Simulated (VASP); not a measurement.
Input of a VASP 6.6.1 run:

File INCAR:

```
SYSTEM = InHgPS
PREC = Accurate ; ENCUT = 520
EDIFF = 1E-7 ; ISMEAR = 0
SIGMA = 0.1 ; LREAL = .FALSE.
LASPH = .TRUE. ; NELM = 80
ALGO = Fast ; ISIF = 2
LWAVE = .FALSE. ; LCHARG = .FALSE.
GGA = PS ; NBANDS = 66
```

The input KPOINTS:

```
Automatic mesh
0
G
  9 9 2
  0 0 0
```

Contents of POSCAR:

```
InHgPS
1.0
    4.1551975516      0.0000000000      0.0000000000
   -2.0775987758      3.5985066374      0.0000000000
   12.4655926547     -7.1970132748     20.3632605679
S Hg P In
3 3 3 3
Direct
    0.9508919509      0.0491080491      0.0245540246
    0.9510070766      0.0489929234      0.1911631284
    0.9511222023      0.0488777977      0.3577722322
    0.2009207323     -0.2009207323      0.0662063005
    0.2010358580     -0.2010358580      0.2328154043
    0.2011509837     -0.2011509837      0.3994245081
    0.9511509837      0.0488490163      0.5244245081
    0.9510358580      0.0489641420      0.6911487377
    0.9509207323      0.0490792677      0.8578729672
    0.2011222023     -0.2011222023      0.5661055655
    0.2010070766     -0.2010070766      0.7328297950
    0.2008919509     -0.2008919509      0.8995540246
```

Potentials or basis: VASP PAW PBE potentials, release 64 (S, Hg, P, In_d).

Command:

```sh
$ cat potpaw_PBE.64/S/POTCAR potpaw_PBE.64/Hg/POTCAR potpaw_PBE.64/P/POTCAR potpaw_PBE.64/In_d/POTCAR > POTCAR
$ mpirun -np 1 vasp_std > vasp.out
```

(1) Predict the pressure.

(2) What does it give for the band gap on the k mesh?

## Answers

(1) 0.2 GPa.

(2) none (metal or under the smearing width).

Caveat: the PAW data sets were made with another functional, which shifts forces and pressure a little.

Timing: the PBEsol single point behind this (12 atoms in its input) took 42 min of wall time on one MPI rank of Intel Xeon Platinum 8488C (Sapphire Rapids). The host was shared, so the time is rough.
